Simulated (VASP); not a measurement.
# ScClO (strained database structure), PBE single-point calculation: VASP's output and the unnamed code's

POSCAR

```
Sc Cl O
 1.0000000000000000
     3.4379828364999998    0.0000000000000000    0.0000000000000000
     0.0000000000000000    3.5413914674000000    0.0000000000000000
     0.0000000000000000    0.0000000000000000    7.6371059960999998
 Sc  Cl  O
   2   2   2
Cartesian
  0.0000000000000000  1.7706957337000000  1.0741736347414577
  1.7189914182499999  0.0000000000000000  6.5629323613585422
  0.0000000000000000  1.7706957337000000  5.0986353801024027
  1.7189914182499999  0.0000000000000000  2.5384706159975967
  1.7189914182499999  1.7706957337000000 -0.0152549339990219
 -0.0000000000000000  0.0000000000000000  0.0152549339990219
```

VASP ran with the recommended PBE PAW datasets (48 valence electrons in the cell).

From OUTCAR

```
k-points           NKPTS =     75   k-points in BZ     NKDIM =     75   number of bands    NBANDS=     33

   NELECT =      48.0000    total number of electrons

   dimension x,y,z NGX =    28 NGY =   28 NGZ =   60
   dimension x,y,z NGXF=    56 NGYF=   56 NGZF=  120

  energy-cutoff  :      520.00
  volume of cell :       92.98
      direct lattice vectors                 reciprocal lattice vectors
     3.437982836  0.000000000  0.000000000     0.290868235  0.000000000  0.000000000
     0.000000000  3.541391467  0.000000000     0.000000000  0.282374883  0.000000000
     0.000000000  0.000000000  7.637105996     0.000000000  0.000000000  0.130939652

 k-points in reciprocal lattice and weights: KPOINTS created by Atomic Simulation Env
   0.00000000  0.00000000  0.00000000       0.004
   0.12500000  0.00000000  0.00000000       0.008
   0.25000000  0.00000000  0.00000000       0.008
   0.37500000  0.00000000  0.00000000       0.008
   0.50000000  0.00000000  0.00000000       0.004
   0.00000000  0.12500000  0.00000000       0.008
   0.12500000  0.12500000  0.00000000       0.016
   0.25000000  0.12500000  0.00000000       0.016
   ...

 E-fermi :   3.0621

 k-point     1 :       0.0000    0.0000    0.0000
  band No.  band energies     occupation
      1     -45.1388      2.00000
      2     -45.0809      2.00000
      3     -24.1181      2.00000
      4     -23.7498      2.00000
      5     -23.7416      2.00000
      6     -23.7215      2.00000
      7     -23.6150      2.00000
      8     -23.6131      2.00000
      9     -14.4523      2.00000
     10     -13.2770      2.00000
     11     -11.1056      2.00000
     12     -10.8609      2.00000
     13      -1.6203      2.00000
     14      -1.3101      2.00000
     15      -1.1741      2.00000
     16      -0.3483      2.00000
     17       0.1894      2.00000
     18       1.3292      2.00000
     19       1.4106      2.00000
     20       1.4564      2.00000
     21       1.6044      2.00000
     22       2.5711      2.00000
     23       2.5769      2.00000
     24       2.5804      2.00000
     25       6.8625      0.00000
     26       7.0198      0.00000
     27       7.0560      0.00000
     28       7.3774      0.00000
     29       7.6983      0.00000
     30       8.7729      0.00000
     31       8.9779      0.00000
     32       9.1591      0.00000
     33       9.7662      0.00000

 k-point     2 :       0.1250    0.0000    0.0000
  band No.  band energies     occupation
      1     -45.1344      2.00000
      2     -45.0809      2.00000
      3     -24.1153      2.00000
      4     -23.8015      2.00000
      5     -23.7424      2.00000
      6     -23.7060      2.00000
      7     -23.6424      2.00000
      8     -23.6161      2.00000
      9     -14.3691      2.00000
     10     -13.2864      2.00000
     11     -11.0630      2.00000
     12     -10.8207      2.00000
     13      -1.5481      2.00000
     14      -1.2349      2.00000
     15      -1.0390      2.00000
     16      -0.3423      2.00000
     17       0.1614      2.00000
     18       1.2495      2.00000
     19       1.3040      2.00000
     20       1.3621      2.00000
     21       1.4936      2.00000
     22       2.2186      2.00000
     23       2.4434      2.00000
     24       2.4872      2.00000
     25       6.9661      0.00000
     26       7.0917      0.00000
     27       7.2041      0.00000
     28       7.5737      0.00000
     29       7.7051      0.00000
     30       8.4227      0.00000
     31       8.9810      0.00000
     32       9.2384      0.00000
     33       9.5018      0.00000

 k-point     3 :       0.2500    0.0000    0.0000
  band No.  band energies     occupation
      1     -45.1228      2.00000
      2     -45.0818      2.00000
      3     -24.1138      2.00000
      4     -23.9138      2.00000
      5     -23.7222      2.00000
      6     -23.7041      2.00000
      7     -23.6967      2.00000
      8     -23.6254      2.00000
      9     -14.1536      2.00000
     10     -13.3324      2.00000
     11     -10.9466      2.00000
     12     -10.7280      2.00000
     13      -1.3947      2.00000
     14      -1.0135      2.00000
     15      -0.6855      2.00000
     16      -0.5188      2.00000
     17       0.3140      2.00000
     18       0.6960      2.00000
     19       0.9396      2.00000
     20       1.0905      2.00000
     21       1.4624      2.00000
     22       1.9654      2.00000
     23       2.2116      2.00000
     24       2.2192      2.00000
     25       7.0841      0.00000
     26       7.1604      0.00000
     27       7.4283      0.00000
     28       7.7268      0.00000
     29       7.8125      0.00000
     30       7.9658      0.00000
     31       8.6367      0.00000
     32       8.9917      0.00000
     33       9.2201      0.00000

 ...

  Total        5.5964642      3.2208413      2.6492849      0.0000000      0.0000000      0.0000000
  in kB       96.4312625     55.4975038     45.6491589      0.0000000      0.0000000      0.0000000
  external PRESSURE =      65.8593084 kB  Pullay stress =       0.0000000 kB

 POSITION                                       TOTAL-FORCE (eV/Angst)
 -----------------------------------------------------------------------------------
      0.00000      1.77070      1.07417         0.000000      0.000000      0.323777
      1.71899      0.00000      6.56293         0.000000      0.000000     -0.323777
      0.00000      1.77070      5.09864         0.000000      0.000000     -0.064301
      1.71899      0.00000      2.53847         0.000000      0.000000      0.064301
      1.71899      1.77070      7.62185         0.000000      0.000000     -0.019937
      0.00000      0.00000      0.01525         0.000000      0.000000      0.019937
 -----------------------------------------------------------------------------------
    total drift:                                0.000000      0.000000     -0.000000

  FREE ENERGIE OF THE ION-ELECTRON SYSTEM (eV)
  ---------------------------------------------------
  free  energy   TOTEN  =       -42.9943977678 eV

  energy  without entropy=      -42.9943977678  energy(sigma->0) =      -42.99439777
```

Each program uses its own PAW datasets. VASP's cell holds 48 valence electrons and the unnamed code's 48. The unnamed code's stress includes a Pulay correction; VASP's doesn't.

What does the unnamed code give for the same cell and level of theory?

gap between bands v and c 4.09 eV; least direct gap 4.27 eV; pressure 5.9 GPa; largest force 0.16 eV/Å.

The unnamed code printed

```
SCF 1 converged in 6 iterations: F = -7577.500483 eV  dr2 = 3.59e-8
  greatest PAW one-centre occupation: 0.998 electrons in one spin orbital (limit 2), on the Sc atom at site 1 (counted from 0), in its partial waves of l = 0
NSCF: frozen V_eff on 7 k-points
SCF converged after 6 iterations
Free energy (F): -7577.500483 eV
Harris-Foulkes:  -7577.500483 eV  (|F-HF|=1.71e-8)
Internal energy: -7577.500483 eV  (E = F + TS)
E sigma→0 (E₀):  -7577.500483 eV
Fermi energy:    8.714909 eV
--- Per-component energies (eV) ---
  E_band       = -353.656551
  E_kinetic    = 1206.526782
  E_local      = -4153.453133  (includes V_loc(G=0)·N_el)
  E_nonlocal   = 311.268911
  E_hartree    = 1637.641535
  E_xc         = -576.703842
  E_vxc        = -699.083039  (∫ρ·V_xc dr)
  E_paw        = -3543.979450  (= ΣΔE_a)
  E_vpaw       = -294.214277  (= ΣTr[D̂ρ^β])
  E_aug_tail   = 0.005154  (compensation charges beyond the density's cutoff)
  E_ewald      = -2458.806440
  E_smearing   = -0.000000  (= −TS)
  E_closure    = -0.000000  (closes the sum)
  Σ components = -7577.500483   (vs F -7577.500483, Δ=0.00e0)
--- Forces (eV/Å), atoms counted from 1 ---
  atom   1  Sc     0.00000000     0.00000000     0.16007684
  atom   2  Sc     0.00000000     0.00000000    -0.16007684
  atom   3  Cl     0.00000000     0.00000000    -0.05331062
  atom   4  Cl     0.00000000     0.00000000     0.05331062
  atom   5  O      0.00000000     0.00000000    -0.00801468
  atom   6  O      0.00000000     0.00000000     0.00801468
  max |Σ_I F_I| component: 0.00e0 eV/Å
--- Stress (GPa, compression-positive) ---
        8.920255       0.000000       0.000000
        0.000000       4.874094       0.000000
        0.000000       0.000000       4.010119
  P = ⅓ Tr σ = 5.9348 GPa (59.348 kbar)
--- Band table (eV; the first three rows and the last of 75) ---
  k-point 0: bands = ["-41.0297", "-40.9718", "-20.0015", "-19.6400", "-19.6320", "-19.6031", "-19.5053", "-19.5031", "-10.3329", "-9.1676", "-7.0035", "-6.7588", "2.4918", "2.7969", "2.9331", "3.7591", "4.2944", "5.4306", "5.5116", "5.5578", "5.7065", "6.6770", "6.6772", "6.6795", "10.9733", "11.1247", "11.1695", "11.4677", "11.7998"]
  k-point 1: bands = ["-41.0297", "-40.9718", "-20.0014", "-19.6400", "-19.6320", "-19.6033", "-19.5053", "-19.5031", "-10.3306", "-9.1676", "-7.0768", "-6.6821", "2.3182", "2.7972", "2.9331", "3.7628", "4.7240", "5.2904", "5.4281", "5.6987", "5.9042", "6.3547", "6.6047", "6.6283", "10.9742", "10.9871", "11.3187", "11.4972", "11.7985"]
  k-point 2: bands = ["-41.0297", "-40.9718", "-20.0012", "-19.6400", "-19.6320", "-19.6035", "-19.5053", "-19.5031", "-10.3283", "-9.1676", "-7.1287", "-6.6267", "2.1797", "2.7974", "2.9333", "3.7637", "5.2268", "5.3626", "5.5565", "5.5994", "5.8184", "6.0673", "6.5028", "6.5683", "10.9278", "10.9751", "11.4050", "11.5280", "11.7972"]
  k-point 74: bands = ["-40.9752", "-40.9752", "-20.0086", "-20.0086", "-19.6969", "-19.6969", "-19.6086", "-19.6086", "-9.2718", "-9.2718", "-6.3671", "-6.3671", "2.2093", "2.2093", "3.5146", "3.5146", "4.2835", "4.2835", "5.2398", "5.2398", "5.7025", "5.7025", "6.2169", "6.2169", "11.2490", "11.2490", "11.9031", "11.9031", "12.0630"]
```

The PBE single point behind this (6 atoms in its input) needed 4.3 min (wall time) on one MPI rank of Intel Xeon Platinum 8488C. Command: `mpirun -np 1 vasp_std`. The host was shared with other jobs, which can slow a run.
